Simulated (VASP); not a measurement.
# TaCuN2 (R-3m) in VASP: notebook, part 2 of 2

VASP 6.6.1. The steps go on from the part before.

## (3) Single point, PBEsol

The input, INCAR:

```
PREC     = Accurate       # precision mode
ENCUT    = 520            # plane-wave cutoff, eV
EDIFF    = 1E-6           # SCF threshold, eV
ISMEAR   = 0              # smearing method
SIGMA    = 0.02           # smearing width, eV
LREAL    = F              # projectors in reciprocal space
LASPH    = T              # aspherical terms in the spheres
NELM     = 80             # most SCF steps
ALGO     = Normal         # electronic algorithm
ISIF     = 2              # what is computed and relaxed
LWAVE    = F              # write WAVECAR
LCHARG   = T              # write CHGCAR
GGA      = PS             # functional
LELF     = T              # ELF
LVHAR    = T            
NBANDS   = 60             # bands
```

The input, KPOINTS:

```
regular mesh
0
Gamma
  12 12 2
```

The input, POSCAR:

```
TaCuN2
1.0
    3.2151910390      0.0000000000      0.0000000000
   -1.6075955195      2.7844371178      0.0000000000
    0.0000000000      0.0000000000     17.0657093208
Ta Cu N
3 3 6
Direct
    0.6666666667      0.3333333333      0.8333333333
    0.3333333333      0.6666666667      0.1666666667
    0.0000000000      0.0000000000      0.5000000000
    0.0000000000      0.0000000000      0.0000000000
    0.6666666667      0.3333333333      0.3333333333
    0.3333333333      0.6666666667      0.6666666667
    0.3333333333      0.6666666667      0.7738067685
    0.0000000000      0.0000000000      0.8928598981
    0.0000000000      0.0000000000      0.1071401019
    0.6666666667      0.3333333333      0.2261932315
    0.6666666667      0.3333333333      0.4404734352
    0.3333333333      0.6666666667      0.5595265648
```

Potentials or basis: VASP PAW PBE potentials, release 64 (Ta_pv, Cu, N).

Started as:

```sh
$ cat potpaw_PBE.64/Ta_pv/POTCAR potpaw_PBE.64/Cu/POTCAR potpaw_PBE.64/N/POTCAR > POTCAR
$ mpirun -np 1 vasp_std > vasp.out
```

OUTCAR:

```text
PREC = Accurate
   ENCUT = 520
   EDIFF = 1E-6
   ISMEAR = 0
   LREAL = F
   LASPH = T
   NELM = 80
   ISIF = 2
   GGA = PS

 ion  position               nearest neighbor table
   1  0.667  0.333  0.833-   7 2.12   8 2.12   7 2.12   8 2.12   8 2.12   7 2.12
   2  0.333  0.667  0.167-  10 2.12   9 2.12  10 2.12   9 2.12   9 2.12  10 2.12
   3  0.000  0.000  0.500-  11 2.12  12 2.12  11 2.12  12 2.12  11 2.12  12 2.12
   4  0.000  0.000  0.000-   8 1.83   9 1.83
   5  0.667  0.333  0.333-  10 1.83  11 1.83
   6  0.333  0.667  0.667-   7 1.83  12 1.83
   7  0.333  0.667  0.774-   6 1.83   1 2.12   1 2.12   1 2.12
   8  0.000  0.000  0.893-   4 1.83   1 2.12   1 2.12   1 2.12
   9  0.000  0.000  0.107-   4 1.83   2 2.12   2 2.12   2 2.12
  10  0.667  0.333  0.226-   5 1.83   2 2.12   2 2.12   2 2.12
  11  0.667  0.333  0.440-   5 1.83   3 2.12   3 2.12   3 2.12
  12  0.333  0.667  0.560-   6 1.83   3 2.12   3 2.12   3 2.12

  LATTYP: Found a hexagonal cell.
 ALAT       =     3.2151910390
 C/A-ratio  =     5.3078368015

  Lattice vectors:

 A1 = (   3.2151910390,   0.0000000000,   0.0000000000)
 A2 = (  -1.6075955195,   2.7844371178,   0.0000000000)
 A3 = (   0.0000000000,   0.0000000000,  17.0657093208)

Analysis of symmetry for initial positions (statically):
=====================================================================
 Subroutine PRICEL returns following result:

  LATTYP: Found a trigonal (rhomboedric) cell.
 ALAT       =     5.9837817381
 COS(alpha) =     0.8556449165

  Lattice vectors:

 A1 = (   1.6075955198,  -0.9281457061,  -5.6885697747)
 A2 = (  -1.6075955201,  -0.9281457056,  -5.6885697713)
 A3 = (   0.0000000003,   1.8562914117,  -5.6885697747)

   3 primitive cells build up your supercell.

 Routine SETGRP: Setting up the symmetry group for a
 hexagonal supercell.
[... 161 lines left out ...]
   AEXX    =    0.0000 exact exchange contribution
   IVDW    =     0    specifies the selected vdW correction
   LEPSILON=     F    determine dielectric tensor
   LRPA    =     F    only Hartree local field effects (RPA)
 non-spin polarized calculation
 Gauss-broadening in eV      SIGMA  =   0.02
  energy-cutoff  :      520.00
  volume of cell :      152.78
 maximum number of plane-waves:      4170
 NGX is ok and might be reduce to    24
   NGX = 11   NGY = 11   NGZ = 63

 number of electron      96.0000067 magnetization

 Free energy of the ion-electron system (eV)
  ---------------------------------------------------
  ext. energy  EPLUGINS =         0.00000000
  ---------------------------------------------------
  free energy    TOTEN  =      -109.16188573 eV

  energy without entropy =     -109.16188573  energy(sigma->0) =     -109.16188573

 E-fermi :   4.9588     XC(G=0): -11.5976

 val. band max:        4.8538359370   @ k =   0.0000   0.0000   0.5000
 cond. band min:       5.3675939829   @ k =   0.5000   0.0000   0.5000
 fundamental gap:      0.5137580459
 Fermi energy:         4.9587521100

 k-point     1 :       0.0000    0.0000    0.0000
  band No.  band energies     occupation
      1     -30.7579      2.00000
      2     -30.7579      2.00000
      3     -30.7576      2.00000
      4     -30.4726      2.00000
      5     -30.4726      2.00000
      6     -30.4726      2.00000
[... 1501 lines left out ...]
     59       8.5727      0.00000
     60       8.9517      0.00000

 [... further k-points ...]

------------------------ aborting loop because EDIFF is reached ----------------------------------------

  FORCE on cell =-STRESS in cart. coord.  units (eV):
  Direction    XX          YY          ZZ          XY          YZ          ZX
  --------------------------------------------------------------------------------------
  -------------------------------------------------------------------------------------
  Total       -9.8412687     -9.8412687      0.9610732     -0.0000000      0.0000000     -0.0000000
  in kB     -103.2031922   -103.2031922     10.0785605     -0.0000000      0.0000000     -0.0000000
  external PRESSURE =     -65.4426080 kB  Pullay stress =       0.0000000 kB

 VOLUME and BASIS-vectors are now :
 -----------------------------------------------------------------------------
  energy-cutoff  :      520.00
  volume of cell :      152.78
      direct lattice vectors                 reciprocal lattice vectors
     3.215191039  0.000000000  0.000000000     0.311023509  0.179569507  0.000000000
    -1.607595520  2.784437118  0.000000000     0.000000000  0.359139014  0.000000000
     0.000000000  0.000000000 17.065709321     0.000000000  0.000000000  0.058597037

 POSITION                                       TOTAL-FORCE (eV/Angst)
 -----------------------------------------------------------------------------------
      1.60760      0.92815     14.22142         0.000000      0.000000      0.000000
     -0.00000      1.85629      2.84428         0.000000      0.000000      0.000000
      0.00000      0.00000      8.53285         0.000000      0.000000      0.000000
      0.00000      0.00000      0.00000         0.000000      0.000000      0.000000
      1.60760      0.92815      5.68857         0.000000     -0.000000      0.000000
     -0.00000      1.85629     11.37714         0.000000      0.000000      0.000000
     -0.00000      1.85629     13.20556         0.000000      0.000000     -0.000574
      0.00000      0.00000     15.23729        -0.000000     -0.000000      0.000574
      0.00000      0.00000      1.82842         0.000000      0.000000     -0.000574
      1.60760      0.92815      3.86015        -0.000000     -0.000000      0.000574
      1.60760      0.92815      7.51699         0.000000      0.000000     -0.000574
     -0.00000      1.85629      9.54872        -0.000000     -0.000000      0.000574
 -----------------------------------------------------------------------------------
    total drift:                               -0.000000      0.000000      0.000000

  FREE ENERGIE OF THE ION-ELECTRON SYSTEM (eV)
  ---------------------------------------------------
  free  energy   TOTEN  =      -109.1618857320 eV

  energy  without entropy=     -109.1618857320  energy(sigma->0) =     -109.16188573
```

It took 16 min on 1 thread of Intel Xeon 8259CL, shared host; peak memory 0.44 GiB.

What came out:

| Property | Result |
| --- | --- |
| Free energy | -109.1619 eV |
| Pressure | -6.5 GPa |
| Band gap on the k mesh | 0.51 eV |

Stress tensor (GPa, compression positive):
```
-10.32   0.00   0.00
  0.00 -10.32   0.00
  0.00   0.00   1.01
```

Levels at points of the mesh, in eV from the valence-band top:
```
           k point  band 45  band 46  band 47  band 48  band 49  band 50  band 51  band 52
(0.00, 0.00, 0.00)    -0.21    -0.21    -0.21    -0.21     0.99     0.99     0.99     0.99
(0.50, 0.00, 0.00)    -0.86    -0.86    -0.72    -0.72     0.74     0.74     1.29     2.59
(0.00, 0.00, 0.50)    -0.73    -0.73     0.00     0.00     0.97     0.97     1.03     1.03
(0.50, 0.00, 0.50)    -0.94    -0.94    -0.71    -0.43     0.51     1.11     1.11     2.58
```

Caveat: the cell stands under tension; the PAW data sets were made with another functional, which shifts forces and pressure a little; spin-orbit coupling is left out, which moves the levels of the heavy elements. A k mesh can miss the band edges.
